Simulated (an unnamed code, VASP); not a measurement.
**CaS: VASP beside the unnamed code**

Aim: how closely do two programs agree when they are given the same cell, functional and k mesh? The cell is taken from a series of VASP runs on this material, whose earlier steps may have relaxed, scaled or displaced it; both programs get it as it stands. Other levels of theory on this material are compared in a session of their own.

Main program and level: unnamed code; plane waves, with VASP 6.6.1 beside it; single point at PBE, spin-orbit coupling.

### 1. Set-up

Symmetry: Fm-3m, No. 225, cubic system. The conventional cell has a = 5.686 Å, b = 5.686 Å, c = 5.686 Å, α = 90.00°, β = 90.00°, γ = 90.00°. Nearest to Ca lie 6 S at 2.84 Å. Nearest to S lie 6 Ca at 2.84 Å. Farther neighbours and most contacts between anions are not listed.

As a file:

```xyz
2
Lattice="0.0000 2.8430 2.8430 2.8430 0.0000 2.8430 2.8430 2.8430 0.0000" Properties=species:S:1:pos:R:3 pbc="T T T"
Ca    0.0000    0.0000    0.0000
S     2.8430    2.8430    2.8430
```

### 2. VASP: single point, PBE, spin-orbit coupling

With cell and atoms fixed, the geometry can't cause a difference; cores, projectors, grids and the points listed under the comparison can.

Lines of VASP's logs that name or quote its potential files are left out.

INCAR reads:

```
SYSTEM = CaS
PREC = Accurate
ENCUT = 400
EDIFF = 1E-08
NELM = 100
ISMEAR = 0
SIGMA = 0.02
LREAL = .FALSE.
ALGO = Normal
GGA = PE
LNONCOLLINEAR = .TRUE.
MAGMOM = 0 0 0 0 0 0
NBANDS = 28
GGA_COMPAT = .FALSE.
LASPH = .TRUE.
LSORBIT = .TRUE.
LORBIT = 11
LWAVE = .FALSE.
LCHARG = .FALSE.
KPAR = 4
```

POSCAR reads:

```
CaS
1.0
    0.0000000000      2.8430000000      2.8430000000
    2.8430000000      0.0000000000      2.8430000000
    2.8430000000      2.8430000000      0.0000000000
Ca S
1 1
Direct
    0.0000000000      0.0000000000      0.0000000000
    0.5000000000      0.5000000000      0.5000000000
```

KPOINTS reads:

```
Automatic mesh
0
Gamma
8 8 8
0 0 0
```

KPOINTS_OPT reads:

```
points round the band edges
26
Reciprocal
  0.0000000000   0.0000000000   0.0000000000 1
  0.5000000000   0.5000000000   0.0000000000 1
 -0.0000000000  -0.0036198200  -0.0036198200 1
  0.0000000000   0.0036198200   0.0036198200 1
 -0.0036198200   0.0000000000  -0.0036198200 1
  0.0036198200   0.0000000000   0.0036198200 1
 -0.0036198200  -0.0036198200   0.0000000000 1
  0.0036198200   0.0036198200   0.0000000000 1
 -0.0000000000  -0.0135743251  -0.0135743251 1
  0.0000000000   0.0135743251   0.0135743251 1
 -0.0135743251   0.0000000000  -0.0135743251 1
  0.0135743251   0.0000000000   0.0135743251 1
 -0.0135743251  -0.0135743251   0.0000000000 1
  0.0135743251   0.0135743251   0.0000000000 1
  0.5000000000   0.4963801800  -0.0036198200 1
  0.5000000000   0.5036198200   0.0036198200 1
  0.4963801800   0.5000000000  -0.0036198200 1
  0.5036198200   0.5000000000   0.0036198200 1
  0.4963801800   0.4963801800   0.0000000000 1
  0.5036198200   0.5036198200   0.0000000000 1
  0.5000000000   0.4864256749  -0.0135743251 1
  0.5000000000   0.5135743251   0.0135743251 1
  0.4864256749   0.5000000000  -0.0135743251 1
  0.5135743251   0.5000000000   0.0135743251 1
  0.4864256749   0.4864256749   0.0000000000 1
  0.5135743251   0.5135743251   0.0000000000 1
```

Potentials, in the order of the species: Ca_sv and S (PBE family, release 64).

On the command line:

```
$ mpirun -np 4 vasp_ncl
```

Numbers of over 12 decimals in the logs are rounded to 6 here.

Output:

```text
[banner, memory and clock lines left out]
running    4 mpi-ranks, on    1 nodes
 distrk:  each k-point on    1 cores,    4 groups
 distr:  one band on    1 cores,    1 groups

 POSCAR found type information on POSCAR CaS
 POSCAR found :  2 types and       2 ions
 LDA part: xc-table for (Slater+PW92), standard interpolation
 POSCAR, INCAR and KPOINTS ok, starting setup
 FFT: planning ... GRIDC
 FFT: planning ... GRID_SOFT
 FFT: planning ... GRID
 WAVECAR not read
 entering main loop
       N       E                     dE             d eps       ncg     rms          rms(c)
DAV:   1     0.118693570624E+03    0.11869E+03   -0.64962E+03  1624   0.889E+02
DAV:   2    -0.254323540220E+01   -0.12124E+03   -0.11525E+03  1824   0.272E+02
DAV:   3    -0.102699461852E+02   -0.77267E+01   -0.76544E+01  2600   0.611E+01
DAV:   4    -0.106154878679E+02   -0.34554E+00   -0.34353E+00  2412   0.104E+01
DAV:   5    -0.106217865257E+02   -0.62987E-02   -0.62982E-02  2288   0.124E+00    0.505E+00
DAV:   6    -0.103667207192E+02    0.25507E+00   -0.47208E-01  1928   0.346E+00    0.338E+00
DAV:   7    -0.103595285139E+02    0.71922E-02   -0.12334E-01  2152   0.219E+00    0.181E+00
DAV:   8    -0.103660448454E+02   -0.65163E-02   -0.20864E-02  1808   0.118E+00    0.320E-01
DAV:   9    -0.103658468439E+02    0.19800E-03   -0.99507E-04  2112   0.283E-01    0.152E-01
DAV:  10    -0.103659529129E+02   -0.10607E-03   -0.29954E-04  2484   0.108E-01    0.601E-02
DAV:  11    -0.103661158351E+02   -0.16292E-03   -0.13656E-04  1860   0.765E-02    0.156E-02
DAV:  12    -0.103661291189E+02   -0.13284E-04   -0.24917E-05  1868   0.440E-02    0.209E-02
DAV:  13    -0.103661296924E+02   -0.57352E-06   -0.13463E-06  2412   0.834E-03    0.635E-03
DAV:  14    -0.103661296681E+02    0.24319E-07   -0.70473E-07  2056   0.546E-03    0.451E-03
DAV:  15    -0.103661294168E+02    0.25121E-06   -0.44451E-08  1996   0.186E-03    0.274E-03
DAV:  16    -0.103661292894E+02    0.12749E-06   -0.15389E-08  1704   0.863E-04    0.754E-04
DAV:  17    -0.103661292839E+02    0.54667E-08   -0.16824E-09   900   0.290E-04
   1 F= -.10366129E+02 E0= -.10366129E+02  d E =-.522921E-48  mag=    -0.0000     0.0000    -0.0000
 Start KPOINTS_OPT (optional k-point list driver)
k-point batch [1-26\26]
       N       E                     dE             ncg
DAV:   1    -0.135356499610E+04   -0.77342E+04     1456
DAV:   2    -0.450969511352E+04   -0.31561E+04     1800
DAV:   3    -0.469591344850E+04   -0.18622E+03     2064
DAV:   4    -0.470424921928E+04   -0.83358E+01     2076
DAV:   5    -0.470441785357E+04   -0.16863E+00     1936
DAV:   6    -0.470441920051E+04   -0.13469E-02     1948
DAV:   7    -0.470441922489E+04   -0.24380E-04     1960
DAV:   8    -0.470441922549E+04   -0.60422E-06     2040
DAV:   9    -0.470441922551E+04   -0.13461E-07     1340
DAV:  10    -0.470441922551E+04   -0.11441E-08     1184
```

OUTCAR, selected parts (step 2):

```text
ion  position               nearest neighbor table
   1  0.000  0.000  0.000-   2 2.84   2 2.84   2 2.84   2 2.84   2 2.84   2 2.84
   2  0.500  0.500  0.500-   1 2.84   1 2.84   1 2.84   1 2.84   1 2.84   1 2.84

  LATTYP: Found a face centered cubic cell.
 ALAT       =     5.6860000000

 Subroutine GETGRP returns: Found 48 space group operations
 (whereof 48 operations were pure point group operations)

The static configuration has the point symmetry O_h .

 Found     29 irreducible k-points:

   k-points           NKPTS =     29   k-points in BZ     NKDIM =     29   number of bands    NBANDS=     28

   dimension x,y,z NGX =    28 NGY =   28 NGZ =   28
   dimension x,y,z NGXF=    56 NGYF=   56 NGZF=   56

   ENCUT  =  400.0 eV  29.40 Ry    5.42 a.u.   6.56  6.56  6.56*2*pi/ulx,y,z

   NELECT =      16.0000    total number of electrons

 k-points in reciprocal lattice and weights: Automatic mesh
   0.00000000  0.00000000  0.00000000       0.002
   0.12500000  0.00000000  0.00000000       0.016
   0.25000000  0.00000000  0.00000000       0.016
   0.37500000  0.00000000  0.00000000       0.016
   0.50000000  0.00000000  0.00000000       0.008
   0.12500000  0.12500000  0.00000000       0.012
   0.25000000  0.12500000  0.00000000       0.047
   0.37500000  0.12500000  0.00000000       0.047
   0.50000000  0.12500000  0.00000000       0.047
[...]
-0.37500000  0.50000000  0.12500000       0.023
  -0.25000000  0.50000000  0.25000000       0.012

 average (electrostatic) potential at core
       1 -45.2735       2 -86.7577

 E-fermi :   2.9948

 k-point     1 :       0.0000    0.0000    0.0000
  band No.  band energies     occupation
    ...
     12       2.7001      1.00000
     13       2.7937      1.00000
     14       2.7937      1.00000
     15       2.7937      1.00000
     16       2.7937      1.00000
     17       6.9239      0.00000
     18       6.9239      0.00000
     19       6.9239      0.00000
     20       6.9239      0.00000
     21       6.9310      0.00000
    ...

 k-point     2 :       0.1250    0.0000    0.0000
  band No.  band energies     occupation
    ...
     12       2.0962      1.00000
     13       2.5099      1.00000
     14       2.5099      1.00000
     15       2.5638      1.00000
     16       2.5638      1.00000
     17       6.9242      0.00000
     18       6.9242      0.00000
     19       7.1552      0.00000
     20       7.1552      0.00000
     21       7.1576      0.00000
    ...

 k-point     3 :       0.2500    0.0000    0.0000
  band No.  band energies     occupation
    ...
     12       0.9296      1.00000
     13       2.0638      1.00000
     14       2.0638      1.00000
     15       2.1130      1.00000
     16       2.1130      1.00000
     17       7.0521      0.00000
     18       7.0521      0.00000
     19       7.7395      0.00000
     20       7.7395      0.00000
     21       7.7397      0.00000
    ...

  Total        0.2773038      0.2773038      0.2773038      0.0000000      0.0000000     -0.0000000
  in kB        9.6673153      9.6673153      9.6673153      0.0000000      0.0000000     -0.0000000
  external PRESSURE =       9.6673153 kB  Pullay stress =       0.0000000 kB

  energy-cutoff  :      400.00
  volume of cell :       45.96
      direct lattice vectors                 reciprocal lattice vectors
     0.000000000  2.843000000  2.843000000    -0.175870559  0.175870559  0.175870559
     2.843000000  0.000000000  2.843000000     0.175870559 -0.175870559  0.175870559
     2.843000000  2.843000000  0.000000000     0.175870559  0.175870559 -0.175870559

 POSITION                                       TOTAL-FORCE (eV/Angst)
 -----------------------------------------------------------------------------------
      0.00000      0.00000      0.00000         0.000000     -0.000000      0.000000
      2.84300      2.84300      2.84300        -0.000000      0.000000     -0.000000
 -----------------------------------------------------------------------------------
    total drift:                                0.000000      0.000000      0.000000

  FREE ENERGIE OF THE ION-ELECTRON SYSTEM (eV)
  ---------------------------------------------------
  free  energy   TOTEN  =       -10.3661292839 eV

  energy  without entropy=      -10.3661292839  energy(sigma->0) =      -10.36612928

 Spin-Orbit-Coupling matrix elements
 Ion:    1  E_soc:     -0.0058044
 Ion:    2  E_soc:     -0.0016943

 total charge
# of ion       s       p       d       tot
------------------------------------------
    1        2.032   5.858   0.244   8.134
    2        1.314   2.476   0.000   3.790
--------------------------------------------------
tot          3.346   8.334   0.244  11.924

 magnetization (x)
# of ion       s       p       d       tot
------------------------------------------
    1       -0.000   0.000   0.000   0.000
    2        0.000   0.000   0.000   0.000
--------------------------------------------------
tot         -0.000   0.000   0.000   0.000

 magnetization (y)
# of ion       s       p       d       tot
------------------------------------------
    1        0.000   0.000   0.000   0.000
    2        0.000   0.000   0.000   0.000
--------------------------------------------------
tot          0.000   0.000   0.000   0.000

 magnetization (z)
# of ion       s       p       d       tot
------------------------------------------
    1       -0.000   0.000   0.000  -0.000
    2       -0.000   0.000   0.000   0.000
--------------------------------------------------
tot         -0.000   0.000   0.000   0.000

[... 3 further parts left out ...]
```

The run ends at a pressure of 0.97 GPa.

### 3. The unnamed code: single point, PBE, spin-orbit coupling

The unnamed code runs on its fully relativistic PAW (standard-fr) files.

The same cell, functional, mesh and smearing now go to the unnamed code, which takes its cutoff from its data sets.

input.yaml reads:

```yaml
crystal:
  lattice:
    - [0.0, 2.843, 2.843]
    - [2.843, 0.0, 2.843]
    - [2.843, 2.843, 0.0]
  atoms:
    - { symbol: Ca, position: [0.0, 0.0, 0.0] }
    - { symbol: S, position: [0.5, 0.5, 0.5] }
hamiltonian:
  xc: pbe
  pseudopotentials: { kind: paw_fr }
magnetization:
  noncollinear: true
  spin_orbit: true
kpoints:
  mp_grid: { grid: [8, 8, 8] }
scf:
  occupations: { method: gaussian, width: 0.02 }
  n_extra_bands: 8
output:
  forces: true
  stress: true
  eigenvalues: true
```

On the command line:

```
$ dft run input.yaml --threads 2 --pin off --max-ram 4608MiB --backend cpu --events-out ev --progress --plain --runs-dir out
```

Output:

```text
scf.n_extra_bands = 8 over 16 filled bands (N_el = 16.0): the run solves 24 bands
Engine: dft, x86_64-unknown-linux-gnu
Pseudopotentials: kind: paw_fr
Pseudopotential: Ca, paw_fr, valence charge 10, recommended cutoff 420 eV (normal), Ca.paw#standard-fr
Pseudopotential: S, paw_fr, valence charge 6, recommended cutoff 420 eV (normal), S.paw#standard-fr
Functional definition: PBE
  parameter kappa = 0.804
  parameter beta = 0.066725
  exchange = pbe_x(kappa = kappa, mu = beta*pi^2/3)
  correlation = pbe_c(beta = beta)
non-collinear run that drives no moment, with spin-orbit: no starting moment large enough to seed its density (crystal.atoms[].spin), no starting occupations that ask for one, no magnetisation constraint and no magnetic field, so the semilocal B_xc is pinned to zero
Crystal: 2 atoms, lattice volume = 45.958 Å³
Basis set: ecut = 420 eV, 893 PW (Γ), exchange–correlation on 54×54×54 points (8 copies of the dense FFT grid, shifted against one another)
Bands: 24, of which v1, the nominal top of the filled ones, is band 16 counted from 1 (15 counted from 0)
Symmetry: 48 space group operations + 48 with time reversal
Magnetic group: BNS 225.117 (UNI 1619), of the structure as read, at distance tolerance 3.6e-5 Å
k-points: 29 of 512
Projection manifold: j_resolved (fully-relativistic pseudo-atomic orbitals)
Non-local potential: Ca, projectors of the file, l = 0: 3, l = 1: 4, l = 2: 4
Non-local potential: S, projectors of the file, l = 0: 2, l = 1: 4, l = 2: 4
PAW form: soft (Blöchl's): semilocal exchange-correlation on the pseudo side does not see the compensation charge
PAW one-centre angular grid: Ca, 110 points (default); XC on 64 Gauss nodes
PAW one-centre angular grid: S, 110 points (default); XC on 64 Gauss nodes
Initial density: superposition of atomic densities (chi_scale 0.1, normalization cell, long waves kept (reshape's long-wave potential 0.00 eV rms))
Initial wavefunctions: pseudopotential atomic-orbital guess
Functional: x = pbe(κ = 0.804, μ = 0.219515), c = pbe(β = 0.066725)
SCF iter   1: F=—  HF=-2723.579255 eV  |F-HF|=—  |Δ(HF+E_count)|=         —  Δρ=3.63e-2  dr2=8.04e-1  dr2_m=0.00e0 (ungated)  ethr=3.10e-3  |M|=0.00e0 ∫|m|=0.00e0 μB  |m|>n=0.0e0 m-floor=0.0e0 τ_xc=0.0e0  β_m=0.30  ⟨swp⟩=8.7  Hψ=2130  notcnv=0
preconditioner: auto → none  [insulator: Δε(μ)=1.671 eV  Ē_g=8.357 eV  σ=0.020 eV  W_gap=1.00  n_scr=14 (ndim 8)  ℏωp=15.5 eV  f_vac=0.000  D(μ)=0.00/eV (n_scr^D=0)  ε∞_Penn≈4.4]
SCF iter   2: F=—  HF=-2723.332300 eV  |F-HF|=—  |Δ(HF+E_count)|=   2.47e-1  Δρ=1.82e-2  dr2=1.86e-1  dr2_m=0.00e0 (ungated)  ethr=3.10e-3  |M|=0.00e0 ∫|m|=0.00e0 μB  |m|>n=0.0e0 m-floor=0.0e0 τ_xc=0.0e0  β_m=0.41  ⟨swp⟩=3.7  Hψ=781  notcnv=0  defer=88
SCF iter   3: F=—  HF=-2723.296240 eV  |F-HF|=—  |Δ(HF+E_count)|=   3.61e-2  Δρ=7.16e-3  dr2=1.94e-2  dr2_m=0.00e0 (ungated)  ethr=1.16e-3  |M|=0.00e0 ∫|m|=0.00e0 μB  |m|>n=0.0e0 m-floor=0.0e0 τ_xc=0.0e0  β_m=0.51  ⟨swp⟩=2.7  Hψ=605  notcnv=0  defer=88
SCF iter   4: F=—  HF=-2723.302663 eV  |F-HF|=—  |Δ(HF+E_count)|=   6.42e-3  Δρ=2.10e-3  dr2=1.37e-3  dr2_m=0.00e0 (ungated)  ethr=1.21e-4  |M|=0.00e0 ∫|m|=0.00e0 μB  |m|>n=0.0e0 m-floor=0.0e0 τ_xc=0.0e0  β_m=0.62  ⟨swp⟩=2.4  Hψ=518  notcnv=0  defer=90
SCF iter   5: F=—  HF=-2723.303499 eV  |F-HF|=—  |Δ(HF+E_count)|=   8.36e-4  Δρ=1.64e-4  dr2=1.26e-5  dr2_m=0.00e0 (ungated)  ethr=8.58e-6  |M|=0.00e0 ∫|m|=0.00e0 μB  |m|>n=0.0e0 m-floor=0.0e0 τ_xc=0.0e0  β_m=0.81  ⟨swp⟩=2.5  Hψ=516  notcnv=0  defer=90
SCF iter   6: F=—  HF=-2723.303507 eV  |F-HF|=—  |Δ(HF+E_count)|=   8.01e-6  Δρ=5.54e-5  dr2=1.85e-6  dr2_m=0.00e0 (ungated)  ethr=7.89e-8  |M|=0.00e0 ∫|m|=0.00e0 μB  |m|>n=0.0e0 m-floor=0.0e0 τ_xc=0.0e0  β_m=0.84  ⟨swp⟩=2.1  Hψ=570  notcnv=0  defer=90
SCF iter   7: F=-2723.303506 eV  HF=-2723.303506 eV  |F-HF|=5.72e-8  |Δ(HF+E_count)|=   7.66e-7  Δρ=9.46e-6  dr2=6.20e-8  dr2_m=0.00e0 (ungated)  ethr=6.25e-10  |M|=0.00e0 ∫|m|=0.00e0 μB  |m|>n=0.0e0 m-floor=0.0e0 τ_xc=0.0e0  ⟨swp⟩=8.8  Hψ=1961  notcnv=0
SCF 1 converged in 7 iterations: F = -2723.303506 eV  dr2 = 6.20e-8
  greatest PAW one-centre occupation: 0.995 electrons in one spin orbital (limit 2), on the Ca atom at site 0 (counted from 0), in its partial waves of l = 0
SCF converged after 7 iterations
Magnetization: |M| = 0.0000 μB,  M = (+0.0000, +0.0000, +0.0000) μB
Absolute magnetization: 0.0000 μB (∫|m|)
  site 0: m = (+0.0000, +0.0000, +0.0000) μB, |m| = 0.0000 μB  (R = 1.17 Å)
  site 1: m = (+0.0000, +0.0000, +0.0000) μB, |m| = 0.0000 μB  (R = 1.17 Å)
Free energy (F): -2723.303506 eV
Harris-Foulkes:  -2723.303506 eV  (|F-HF|=5.72e-8)
Internal energy: -2723.303506 eV  (E = F + TS)
E sigma→0 (E₀):  -2723.303506 eV
Fermi energy:    7.209251 eV
--- Per-component energies (eV) ---
  E_band       = -133.803462
  E_kinetic    = 386.697496
  E_local      = -821.701228  (includes V_loc(G=0)·N_el)
  E_nonlocal   = 91.723006
  E_hartree    = 269.953062
  E_xc         = -236.092564
  E_vxc        = -260.921805  (∫ρ·V_xc dr)
  E_paw        = -1458.749182  (= ΣΔE_a)
  E_vpaw       = -69.501418  (= ΣTr[D̂ρ^β])
  E_aug_tail   = -0.000004  (compensation charges beyond the density's cutoff)
  E_ewald      = -955.134092
  E_smearing   = -0.000000  (= −TS)
  E_closure    = 0.000000  (closes the sum)
  Σ components = -2723.303506   (vs F -2723.303506, Δ=0.00e0)
--- Forces (eV/Å), atoms counted from 1 ---
  atom   1  Ca     0.00000000     0.00000000    -0.00000000
  atom   2  S      0.00000000    -0.00000000     0.00000000
  max |Σ_I F_I| component: 2.00e-29 eV/Å
--- Stress (GPa, compression-positive) ---
        0.795236      -0.000000       0.000000
        0.000000       0.795236       0.000000
        0.000000      -0.000000       0.795236
  P = ⅓ Tr σ = 0.7952 GPa (7.952 kbar)
--- Band table (eV; the first three rows and the last of 29) ---
  k-point 0: bands = [... 12 lower, 6.0492, 6.0492, 6.0492, 6.0492, 10.1788, 10.1788, 10.1788, 10.1788, ... 4 higher]
  k-point 1: bands = [... 12 lower, 5.7667, 5.7667, 5.8207, 5.8207, 10.1801, 10.1801, 10.4091, 10.4091, ... 4 higher]
  k-point 2: bands = [... 12 lower, 5.3227, 5.3227, 5.3721, 5.3721, 10.3068, 10.3068, 10.9914, 10.9914, ... 4 higher]
  k-point 28: bands = [... 12 lower, 4.2411, 4.2411, 4.4666, 4.4666, 10.8401, 10.8401, 10.8543, 10.8543, ... 4 higher]
```

Run time: 1.7 s. Hardware: 2 threads of Intel Xeon Platinum 8488C (Sapphire Rapids), shared host; peak memory 0.43 GiB.

The run ends at a pressure of 0.80 GPa.

### 4. Side by side

Known differences besides the potentials themselves: spin-orbit coupling enters by fully relativistic files in the unnamed code and inside the spheres in VASP; the cutoff is 420 eV in the unnamed code and 400 eV in VASP. Total energies have different zeros and are not compared.

The two programs side by side:

```tsv
quantity	unnamed code	VASP	difference
pressure (GPa)	0.80	0.97	-0.17
gap on the k mesh (eV)	2.320	2.315	+0.006
```

A gap on the mesh is an upper bound, since the band edges may lie between its points.

### 5. Results

- difference in gap on the k mesh (single point, PBE, spin-orbit coupling): 0.0056 eV

In words: The difference in gap on the k mesh is 0.0056 eV (single point, PBE, spin-orbit coupling), within the 0.08 eV picked in this series as the mark of a large difference. 6 further runs of this series are not shown here. Such differences can come from data sets, numerical settings and the points named under the comparisons, not from the functional's error against experiment.

[Lines on the potential files, build, host, timing and source positions are cut from VASP's logs without a mark.]

[Logs are printed without paths, hosts, clocks, repeated set-up lines and the standing remarks that a program may print on its own settings, such as how far it seeks lower states.]

[Hosts, paths, dates, database ids (printed as entryN), source tags and the programs' standing remarks are cut or masked in the printed files.]
